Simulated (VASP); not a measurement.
# Fe3W (Pm-3m) in VASP: a series of runs

The runs below take Fe3W through single point, with PBEsol.

All numbers are computed with VASP 6.6.1; they aren't measurements. Logs are shortened: lines on timing, memory, paths and dates and some standing lists are left out, and cuts for length are marked.

**1. The cell of the first run**

The structure is cubic, space group Pm-3m (No. 221). Conventional cell: a = 3.634 Å, b = 3.634 Å, c = 3.634 Å, α = 90.00°, β = 90.00°, γ = 90.00°. Within 3.4 Å of Fe (site symmetry 4/mmm) lie 8 Fe at 2.57 Å and 4 W at 2.57 Å. W (site symmetry m-3m) has 12 Fe at 2.57 Å within 3.4 Å.

**2. Single point, PBEsol, collinear spin, ferrimagnetic start**

Contents of INCAR:

```
  ALGO = Normal
  EDIFF = 1E-7
  ENCUT = 520
  GGA = PS
  ISIF = 2
  ISMEAR = -1
  ISPIN = 2
  LASPH = T
  LCHARG = T
  LELF = T
  LMAXMIX = 4
  LORBIT = 11
  LREAL = F
  LVHAR = T
  LWAVE = F
  MAGMOM = 0.513 0.513 0.513 -0.159
  NBANDS = 31
  NELM = 150
  NUPDOWN = 1.38
  PREC = Accurate
  SIGMA = 0.05
```

Contents of KPOINTS:

```
k-points
0
Gamma
  8 8 8
```

Contents of POSCAR:

```
Fe3W
1.0
    3.6335815567      0.0000000000      0.0000000000
    0.0000000000      3.6335815567      0.0000000000
    0.0000000000      0.0000000000      3.6335815567
Fe W
3 1
Direct
    0.0000000000      0.5000000000      0.5000000000
    0.5000000000      0.0000000000      0.5000000000
    0.5000000000      0.5000000000      0.0000000000
    0.0000000000      0.0000000000      0.0000000000
```

Potentials or basis: VASP PAW PBE potentials, release 64 (Fe, W_sv).

Run with:

```bash
$ cat potpaw_PBE.64/Fe/POTCAR potpaw_PBE.64/W_sv/POTCAR > POTCAR
$ mpirun -np 1 vasp_std > vasp.out
```

OUTCAR:

```text
EDIFF = 1E-7
   ENCUT = 520
   GGA = PS
   ISIF = 2
   ISMEAR = -1
   ISPIN = 2
   LASPH = T
   LORBIT = 11
   LREAL = F
   NELM = 150
   NUPDOWN = 1.38
   PREC = Accurate

 ion  position               nearest neighbor table
   1  0.000  0.500  0.500-   2 2.57   3 2.57   4 2.57   3 2.57   4 2.57   2 2.57   4 2.57   4 2.57
                             2 2.57   3 2.57   3 2.57   2 2.57
   2  0.500  0.000  0.500-   1 2.57   3 2.57   4 2.57   3 2.57   4 2.57   1 2.57   3 2.57   3 2.57
                             1 2.57   4 2.57   4 2.57   1 2.57
   3  0.500  0.500  0.000-   1 2.57   2 2.57   4 2.57   1 2.57   2 2.57   2 2.57   4 2.57   2 2.57
                             1 2.57   4 2.57   1 2.57   4 2.57
   4  0.000  0.000  0.000-   1 2.57   2 2.57   3 2.57   1 2.57   2 2.57   1 2.57   3 2.57   1 2.57
                             2 2.57   3 2.57   2 2.57   3 2.57

  LATTYP: Found a simple cubic cell.
 ALAT       =     3.6335815567

  Lattice vectors:

 A1 = (   3.6335815567,   0.0000000000,   0.0000000000)
 A2 = (   0.0000000000,   3.6335815567,   0.0000000000)
 A3 = (   0.0000000000,   0.0000000000,   3.6335815567)

Analysis of symmetry for initial positions (statically):
=====================================================================
 Subroutine PRICEL returns:
 Original cell was already a primitive cell.

 Routine SETGRP: Setting up the symmetry group for a
 simple cubic supercell.

 Subroutine GETGRP returns: Found 48 space group operations
 (whereof 48 operations were pure point group operations)
 out of a pool of 48 trial point group operations.

The static configuration has the point symmetry O_h .

Analysis of symmetry for dynamics (positions and initial velocities):
=====================================================================
 Subroutine PRICEL returns:
 Original cell was already a primitive cell.

 Routine SETGRP: Setting up the symmetry group for a
 simple cubic supercell.

 Subroutine GETGRP returns: Found 48 space group operations
 (whereof 48 operations were pure point group operations)
 out of a pool of 48 trial point group operations.

The dynamic configuration has the point symmetry O_h .

Analysis of structural, dynamic, and magnetic symmetry:
=====================================================================
 Subroutine PRICEL returns:
 Original cell was already a primitive cell.

 Routine SETGRP: Setting up the symmetry group for a
 simple cubic supercell.

 Subroutine GETGRP returns: Found 48 space group operations
 (whereof 48 operations were pure point group operations)
[... 133 lines left out ...]
   AEXX    =    0.0000 exact exchange contribution
   IVDW    =     0    specifies the selected vdW correction
   LEPSILON=     F    determine dielectric tensor
   LRPA    =     F    only Hartree local field effects (RPA)
 spin polarized calculation
  energy-cutoff  :      520.00
  volume of cell :       47.97
 maximum number of plane-waves:      1328
 NGX is ok and might be reduce to    28
   NGX = 13   NGY = 13   NGZ = 13

 number of electron      37.9999990 magnetization       1.3799996

 Free energy of the ion-electron system (eV)
  ---------------------------------------------------
  ext. energy  EPLUGINS =         0.00000000
  ---------------------------------------------------
  free energy    TOTEN  =       -40.46573088 eV

  energy without entropy =      -40.42606158  energy(sigma->0) =      -40.44589623

 E-fermi :   7.7082     XC(G=0): -13.6849

 val. band max:        7.7013091414   @ k =   0.3750   0.1250   0.0000
 cond. band min:       7.6061196164   @ k =   0.5000   0.5000   0.1250
 fundamental gap:     -0.0951895250
 Fermi energy:         7.5985012780

 spin component 1

 k-point     1 :       0.0000    0.0000    0.0000
  band No.  band energies     occupation
      1     -66.2410      1.00000
      2     -30.4168      1.00000
      3     -30.4168      1.00000
      4     -30.4168      1.00000
      5      -1.1375      1.00000
      6       2.2349      1.00000
[... 805 lines left out ...]
     30      18.6401      0.00000
     31      19.7832      0.00000

 [... further k-points ...]

 spin component 2

 k-point     1 :       0.0000    0.0000    0.0000
  band No.  band energies     occupation
      1     -66.3326      1.00000
      2     -30.5385      1.00000
      3     -30.5385      1.00000
      4     -30.5385      1.00000
      5      -1.1210      1.00000
      6       2.3978      1.00000
[... 805 lines left out ...]
     30      18.7402      0.00000
     31      19.9374      0.00000

 [... further k-points ...]

------------------------ aborting loop because EDIFF is reached ----------------------------------------

  FORCE on cell =-STRESS in cart. coord.  units (eV):
  Direction    XX          YY          ZZ          XY          YZ          ZX
  --------------------------------------------------------------------------------------
  -------------------------------------------------------------------------------------
  Total       -4.5446882     -4.5446882     -4.5446882      0.0000000     -0.0000000      0.0000000
  in kB     -151.7783890   -151.7783890   -151.7783890      0.0000000     -0.0000000      0.0000000
  external PRESSURE =    -151.7783890 kB  Pullay stress =       0.0000000 kB

 VOLUME and BASIS-vectors are now :
 -----------------------------------------------------------------------------
  energy-cutoff  :      520.00
  volume of cell :       47.97
      direct lattice vectors                 reciprocal lattice vectors
     3.633581557  0.000000000  0.000000000     0.275210556  0.000000000  0.000000000
     0.000000000  3.633581557  0.000000000     0.000000000  0.275210556  0.000000000
     0.000000000  0.000000000  3.633581557     0.000000000  0.000000000  0.275210556

 POSITION                                       TOTAL-FORCE (eV/Angst)
 -----------------------------------------------------------------------------------
      0.00000      1.81679      1.81679         0.000000      0.000000      0.000000
      1.81679      0.00000      1.81679         0.000000      0.000000      0.000000
      1.81679      1.81679      0.00000         0.000000      0.000000      0.000000
      0.00000      0.00000      0.00000         0.000000      0.000000      0.000000
 -----------------------------------------------------------------------------------
    total drift:                                0.000000      0.000000      0.000000

  FREE ENERGIE OF THE ION-ELECTRON SYSTEM (eV)
  ---------------------------------------------------
  free  energy   TOTEN  =       -40.4657308830 eV

  energy  without entropy=      -40.4260615751  energy(sigma->0) =      -40.44589623

 total charge

# of ion       s       p       d       tot
------------------------------------------
    1        0.508   0.593   6.328   7.429
    2        0.508   0.593   6.328   7.429
    3        0.508   0.593   6.328   7.429
    4        2.445   6.326   3.292  12.064
--------------------------------------------------
tot          3.970   8.104  22.277  34.351

 magnetization (x)

# of ion       s       p       d       tot
------------------------------------------
    1       -0.000  -0.005   0.539   0.534
    2       -0.000  -0.005   0.539   0.534
    3       -0.000  -0.005   0.539   0.534
    4       -0.008  -0.014  -0.193  -0.215
--------------------------------------------------
tot         -0.008  -0.030   1.425   1.387
```

It took 59 s on 1 thread of Intel Xeon 6975P-C (Granite Rapids), shared host; peak memory 0.22 GiB.

Results:

```
Free energy                                           : -40.4657 eV
Pressure                                              : -15.2 GPa
Net moment                                            : 1.38 μB per cell
Site moments                                          : Fe +0.53; W -0.21 μB
Valence electrons inside the program's atomic spheres : Fe 7.43; W 12.06
```

Caveat: the PAW data sets were made with another functional, which shifts forces and pressure a little; spin-orbit coupling is left out, which moves the levels of the heavy elements; the total moment is fixed, so each spin has its own Fermi level.

**3. Single point, PBEsol, collinear spin, ferrimagnetic start**

Contents of INCAR:

```
SYSTEM = Fe3W
PREC = Accurate
ENCUT = 520
EDIFF = 1E-7
ISMEAR = -1
SIGMA = 0.05
LREAL = .FALSE.
LASPH = .TRUE.
NELM = 150
ALGO = Normal
ISIF = 2
LWAVE = .FALSE.
LCHARG = .FALSE.
ISPIN = 2
MAGMOM = 0.513 0.513 0.513 -0.159
LORBIT = 11
NUPDOWN = 1.38
LMAXMIX = 4
GGA = PS
NBANDS = 31
```

Contents of KPOINTS:

```
Automatic mesh
0
G
  8 8 8
  0 0 0
```

POSCAR is that of step 2.

Potentials or basis: VASP PAW PBE potentials, release 64 (Fe, W_sv).

Run with:

```bash
$ cat potpaw_PBE.64/Fe/POTCAR potpaw_PBE.64/W_sv/POTCAR > POTCAR
$ mpirun -np 1 vasp_std > vasp.out
```

OUTCAR:

```text
SYSTEM = Fe3W
   PREC = Accurate
   ENCUT = 520
   EDIFF = 1E-7
   ISMEAR = -1
   LREAL = .FALSE.
   LASPH = .TRUE.
   NELM = 150
   ISIF = 2
   ISPIN = 2
   LORBIT = 11
   NUPDOWN = 1.38
   GGA = PS

 ion  position               nearest neighbor table
   1  0.000  0.500  0.500-   2 2.57   3 2.57   4 2.57   3 2.57   4 2.57   2 2.57   4 2.57   4 2.57
                             2 2.57   3 2.57   3 2.57   2 2.57
   2  0.500  0.000  0.500-   1 2.57   3 2.57   4 2.57   3 2.57   4 2.57   1 2.57   3 2.57   3 2.57
                             1 2.57   4 2.57   4 2.57   1 2.57
   3  0.500  0.500  0.000-   1 2.57   2 2.57   4 2.57   1 2.57   2 2.57   2 2.57   4 2.57   2 2.57
                             1 2.57   4 2.57   1 2.57   4 2.57
   4  0.000  0.000  0.000-   1 2.57   2 2.57   3 2.57   1 2.57   2 2.57   1 2.57   3 2.57   1 2.57
                             2 2.57   3 2.57   2 2.57   3 2.57

  LATTYP: Found a simple cubic cell.
[... 1867 lines left out ...]
 -----------------------------------------------------------------------------------
      0.00000      1.81679      1.81679         0.000000      0.000000      0.000000
      1.81679      0.00000      1.81679         0.000000      0.000000      0.000000
      1.81679      1.81679      0.00000         0.000000      0.000000      0.000000
      0.00000      0.00000      0.00000         0.000000      0.000000      0.000000
 -----------------------------------------------------------------------------------
    total drift:                                0.000000      0.000000      0.000000

  FREE ENERGIE OF THE ION-ELECTRON SYSTEM (eV)
  ---------------------------------------------------
  free  energy   TOTEN  =       -40.4657308830 eV

  energy  without entropy=      -40.4260615751  energy(sigma->0) =      -40.44589623

 total charge

# of ion       s       p       d       tot
------------------------------------------
    1        0.508   0.593   6.328   7.429
    2        0.508   0.593   6.328   7.429
    3        0.508   0.593   6.328   7.429
    4        2.445   6.326   3.292  12.064
--------------------------------------------------
tot          3.970   8.104  22.277  34.351

 magnetization (x)

# of ion       s       p       d       tot
------------------------------------------
    1       -0.000  -0.005   0.539   0.534
    2       -0.000  -0.005   0.539   0.534
    3       -0.000  -0.005   0.539   0.534
    4       -0.008  -0.014  -0.193  -0.215
--------------------------------------------------
tot         -0.008  -0.030   1.425   1.387
```

OSZICAR:

```text
N       E                     dE             d eps       ncg     rms          rms(c)
DAV:   1     0.313613171342E+03    0.31361E+03   -0.16478E+04  4348   0.153E+03
DAV:   2    -0.254887079731E+02   -0.33910E+03   -0.32088E+03  4375   0.384E+02
DAV:   3    -0.462117376252E+02   -0.20723E+02   -0.19029E+02  4907   0.111E+02
DAV:   4    -0.466835287329E+02   -0.47179E+00   -0.46873E+00  4904   0.178E+01
DAV:   5    -0.466923420750E+02   -0.88133E-02   -0.88127E-02  5474   0.225E+00    0.326E+01
DAV:   6    -0.498278159746E+02   -0.31355E+01   -0.50058E+01  5071   0.993E+01    0.265E+01
DAV:   7    -0.410946165132E+02    0.87332E+01   -0.41709E+01  5350   0.641E+01    0.905E+00
DAV:   8    -0.405090953034E+02    0.58552E+00   -0.15116E+00  6077   0.139E+01    0.221E+00
DAV:   9    -0.404767575029E+02    0.32338E-01   -0.59743E-02  5910   0.201E+00    0.119E+00
DAV:  10    -0.404661574083E+02    0.10600E-01   -0.64799E-03  5927   0.702E-01    0.505E-01
DAV:  11    -0.404657976710E+02    0.35974E-03   -0.14816E-03  4747   0.390E-01    0.144E-01
DAV:  12    -0.404657348172E+02    0.62854E-04   -0.82864E-05  6333   0.100E-01    0.494E-02
DAV:  13    -0.404657317472E+02    0.30700E-05   -0.33612E-05  5599   0.574E-02    0.173E-02
DAV:  14    -0.404657312047E+02    0.54242E-06   -0.13026E-06  4663   0.973E-03    0.510E-03
DAV:  15    -0.404657308610E+02    0.34372E-06   -0.13898E-07  3156   0.421E-03    0.193E-03
DAV:  16    -0.404657308830E+02   -0.21998E-07   -0.33500E-08  2513   0.189E-03
   1 F= -.40465731E+02 E0= -.40445896E+02  d E =-.396693E-01  mag=     1.3800
```

It took 49 s on 1 thread of Intel Xeon 6975P-C (Granite Rapids), shared host; peak memory 0.22 GiB.

What came out:

| Item | Value |
| --- | --- |
| Free energy | -40.4657 eV |
| Pressure | -15.2 GPa |
| Net moment | 1.38 μB per cell |
| Site moments | Fe +0.53; W -0.21 μB |
| Valence electrons inside the program's atomic spheres | Fe 7.43; W 12.06 |

Caveat: the PAW data sets were made with another functional, which shifts forces and pressure a little; spin-orbit coupling is left out, which moves the levels of the heavy elements; the total moment is fixed, so each spin has its own Fermi level.
